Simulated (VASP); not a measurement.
# SrB6 (Pm-3m) in VASP: single point with PBEsol

Aim: the single point of SrB6 with PBEsol.

Program: VASP 6.6.1. These are calculated values, not measurements. Logs are shortened: lines on timing, memory, paths and dates and some standing lists are left out, and cuts for length are marked.

## Step 1: The cell of the first run

Symmetry: Pm-3m, No. 221, cubic system. The conventional cell has a = 4.190 Å, b = 4.190 Å, c = 4.190 Å, α = 90.00°, β = 90.00°, γ = 90.00°. Sr (site symmetry m-3m) has 24 B at 3.09 Å and 6 Sr at 4.19 Å within 4.2 Å. B (site symmetry 4mm) has 5 B at 1.73 to 1.74 Å within 2.3 Å.

## Step 2: Single point, PBEsol

Contents of POSCAR:

```
SrB6
1.0
    4.1900000000      0.0000000000      0.0000000000
    0.0000000000      4.1900000000      0.0000000000
    0.0000000000      0.0000000000      4.1900000000
Sr B
1 6
Direct
    0.0000000000      0.0000000000      0.0000000000
    0.5000000000      0.5000000000      0.2070000000
    0.2070000000      0.5000000000      0.5000000000
    0.5000000000      0.2070000000      0.5000000000
    0.5000000000      0.5000000000      0.7930000000
    0.5000000000      0.7930000000      0.5000000000
    0.7930000000      0.5000000000      0.5000000000
```

Contents of INCAR.step1:

```
ALGO = Normal
EDIFF = 1E-6
ENCUT = 420
GGA = PS
GGA_COMPAT = F
ISIF = 2
ISMEAR = -1
LASPH = T
LCHARG = T
LORBIT = 11
LREAL = F
LWAVE = F
NBANDS = 23
NEDOS = 2001
NELM = 120
PREC = Accurate
SIGMA = 0.15
```

Contents of KPOINTS.step1:

```
k-points
0
Gamma
  7 7 7
```

Contents of INCAR.step2:

```
ALGO = Normal
EDIFF = 1E-6
ENCUT = 420
GGA = PS
GGA_COMPAT = F
ICHARG = 11
ISIF = 2
ISMEAR = -5
LASPH = T
LCHARG = F
LORBIT = 11
LREAL = F
LWAVE = F
NEDOS = 2001
NELM = 120
PREC = Accurate
SIGMA = 0.15
```

Contents of KPOINTS.step2:

```
k-points
0
Gamma
  11 11 11
```

Potentials or basis: VASP PAW PBE potentials, release 64 (Sr_sv, B).

Command:

```
> cat potpaw_PBE.64/Sr_sv/POTCAR potpaw_PBE.64/B/POTCAR > POTCAR
> cp INCAR.step1 INCAR
> cp KPOINTS.step1 KPOINTS
> mpirun -np 1 vasp_std > vasp.out
> cp INCAR.step2 INCAR
> cp KPOINTS.step2 KPOINTS
> mpirun -np 1 vasp_std > vasp.out
```

OUTCAR:

```text
EDIFF = 1E-6
   ENCUT = 420
   GGA = PS
   ICHARG = 11
   ISIF = 2
   ISMEAR = -5
   LASPH = T
   LORBIT = 11
   LREAL = F
   NELM = 120
   PREC = Accurate

 ion  position               nearest neighbor table
   1  0.000  0.000  0.000-   2 3.09   3 3.09   4 3.09   5 3.09   6 3.09   7 3.09   3 3.09   4 3.09
                             6 3.09   7 3.09   2 3.09   3 3.09   5 3.09   7 3.09   3 3.09   7 3.09
   2  0.500  0.500  0.207-   5 1.73   4 1.74   3 1.74   6 1.74   7 1.74   1 3.09   1 3.09   1 3.09
                             1 3.09
   3  0.207  0.500  0.500-   7 1.73   4 1.74   5 1.74   6 1.74   2 1.74   1 3.09   1 3.09   1 3.09
                             1 3.09
   4  0.500  0.207  0.500-   6 1.73   3 1.74   5 1.74   2 1.74   7 1.74   1 3.09   1 3.09   1 3.09
                             1 3.09
   5  0.500  0.500  0.793-   2 1.73   3 1.74   4 1.74   6 1.74   7 1.74   1 3.09   1 3.09   1 3.09
                             1 3.09
   6  0.500  0.793  0.500-   4 1.73   3 1.74   2 1.74   5 1.74   7 1.74   1 3.09   1 3.09   1 3.09
                             1 3.09
   7  0.793  0.500  0.500-   3 1.73   2 1.74   4 1.74   5 1.74   6 1.74   1 3.09   1 3.09   1 3.09
                             1 3.09

  LATTYP: Found a simple cubic cell.
 ALAT       =     4.1900000000

  Lattice vectors:

 A1 = (   4.1900000000,   0.0000000000,   0.0000000000)
 A2 = (   0.0000000000,   4.1900000000,   0.0000000000)
 A3 = (   0.0000000000,   0.0000000000,   4.1900000000)

Analysis of symmetry for initial positions (statically):
=====================================================================
 Subroutine PRICEL returns:
 Original cell was already a primitive cell.

 Routine SETGRP: Setting up the symmetry group for a
 simple cubic supercell.

 Subroutine GETGRP returns: Found 48 space group operations
 (whereof 48 operations were pure point group operations)
 out of a pool of 48 trial point group operations.

The static configuration has the point symmetry O_h .

Analysis of symmetry for dynamics (positions and initial velocities):
=====================================================================
 Subroutine PRICEL returns:
 Original cell was already a primitive cell.

 Routine SETGRP: Setting up the symmetry group for a
 simple cubic supercell.

 Subroutine GETGRP returns: Found 48 space group operations
 (whereof 48 operations were pure point group operations)
 out of a pool of 48 trial point group operations.

The dynamic configuration has the point symmetry O_h .
[... 121 lines left out ...]
   PSTRESS=    0.0 pullay stress
   NELECT =      28.0000    total number of electrons
   NUPDOWN=      -1.0000    fix difference up-down
   EMIN   =  10.00;   EMAX   =-10.00  energy-range for DOS
   EFERMI =   0.00;   METHOD = LEGACY
   ISMEAR =    -5;   SIGMA  =   0.15  broadening in eV -4-tet -1-fermi 0-gaus
   EFERMI_NEDOS =   21; number of points for ismear=-14 and -15
   IALGO  =     38    algorithm
   IMIX   =      4    mixing-type and parameters
     AMIX     =   0.40;   BMIX     =  1.00
     AMIX_MAG =   1.60;   BMIX_MAG =  1.00
  volume/ion in A,a.u.               =      10.51        70.92
  Fermi-wavevector in a.u.,A,eV,Ry     =   1.186443  2.242052 19.152195  1.407647
  Thomas-Fermi vector in A             =   2.322615
   LORBIT       =     11    0 simple, 1 ext, 2 COOP (PROOUT), +10 PAW based schemes
   GGA     = PS    functional components
   LHFCALC =     F    Hartree Fock is set to
   AEXX    =    0.0000 exact exchange contribution
   IVDW    =     0    specifies the selected vdW correction
   LEPSILON=     F    determine dielectric tensor
   LRPA    =     F    only Hartree local field effects (RPA)
 non-spin polarized calculation
 Fermi weights with tetrahedron method with Bloechl corrections
  energy-cutoff  :      420.00
  volume of cell :       73.56
 maximum number of plane-waves:      1452

 number of electron      27.9999998 magnetization

 Free energy of the ion-electron system (eV)
  ---------------------------------------------------
  ext. energy  EPLUGINS =         0.00000000
  ---------------------------------------------------
  free energy    TOTEN  =       -47.12486466 eV

  energy without entropy =      -47.12486466  energy(sigma->0) =      -47.12486466

 E-fermi :   4.2057     XC(G=0): -10.7943

 val. band max:        4.1896531832   @ k =   0.4545   0.0000   0.0000
 cond. band min:       4.3070544680   @ k =   0.4545   0.0000   0.0000
 fundamental gap:      0.1174012848
 Fermi energy:         4.2057171304

 k-point     1 :       0.0000    0.0000    0.0000
  band No.  band energies     occupation
      1     -30.2789      2.00000
      2     -12.3371      2.00000
      3     -12.3371      2.00000
      4     -12.3371      2.00000
      5     -10.0651      2.00000
      6      -2.3215      2.00000
[... 481 lines left out ...]
      5      -9.7350      2.00000
      6      -4.0576      2.00000
[... 10 lines left out ...]
     17       8.2146      0.00000
     18       9.1765      0.00000

 [... further k-points ...]
[... 5 lines left out ...]
  --------------------------------------------------------------------------------------
  -------------------------------------------------------------------------------------
  Total        0.0200221      0.0200221      0.0200221      0.0000000     -0.0000000     -0.0000000
  in kB        0.4360929      0.4360929      0.4360929      0.0000000     -0.0000000     -0.0000000
  external PRESSURE =       0.4360929 kB  Pullay stress =       0.0000000 kB

 VOLUME and BASIS-vectors are now :
 -----------------------------------------------------------------------------
  energy-cutoff  :      420.00
  volume of cell :       73.56
      direct lattice vectors                 reciprocal lattice vectors
     4.190000000  0.000000000  0.000000000     0.238663484  0.000000000  0.000000000
     0.000000000  4.190000000  0.000000000     0.000000000  0.238663484  0.000000000
     0.000000000  0.000000000  4.190000000     0.000000000  0.000000000  0.238663484

 POSITION                                       TOTAL-FORCE (eV/Angst)
 -----------------------------------------------------------------------------------
      0.00000      0.00000      0.00000         0.000000      0.000000      0.000000
      2.09500      2.09500      0.86733        -0.000000      0.000000     -0.957330
      0.86733      2.09500      2.09500        -0.957330      0.000000      0.000000
      2.09500      0.86733      2.09500         0.000000     -0.957330      0.000000
      2.09500      2.09500      3.32267         0.000000     -0.000000      0.957330
      2.09500      3.32267      2.09500        -0.000000      0.957330     -0.000000
      3.32267      2.09500      2.09500         0.957330     -0.000000      0.000000
 -----------------------------------------------------------------------------------
    total drift:                                0.000000      0.000000      0.000000

  FREE ENERGIE OF THE ION-ELECTRON SYSTEM (eV)
  ---------------------------------------------------
  free  energy   TOTEN  =       -47.1248646635 eV

  energy  without entropy=      -47.1248646635  energy(sigma->0) =      -47.12486466

 total charge

# of ion       s       p       d       tot
------------------------------------------
    1        1.996   5.748   0.214   7.958
    2        0.691   1.359   0.000   2.050
    3        0.691   1.359   0.000   2.050
    4        0.691   1.359   0.000   2.050
    5        0.691   1.359   0.000   2.050
    6        0.691   1.359   0.000   2.050
    7        0.691   1.359   0.000   2.050
--------------------------------------------------
tot          6.145  13.901   0.214  20.260
```

Wall time 56 s (1 thread of Intel Xeon 8259CL, shared host); peak memory 0.18 GiB.

Results:

```yaml
Valence_electrons_inside_the_program's_atomic_spheres: Sr 7.96; B 2.05
```

Levels at points of the mesh, in eV from the valence-band top:
```
           k point  band 12  band 13  band 14  band 15  band 16  band 17
(0.00, 0.00, 0.00)    -0.35    -0.35    -0.35     3.08     3.08     3.08
```

Caveat: the PAW data sets were made with another functional, which shifts forces and pressure a little.
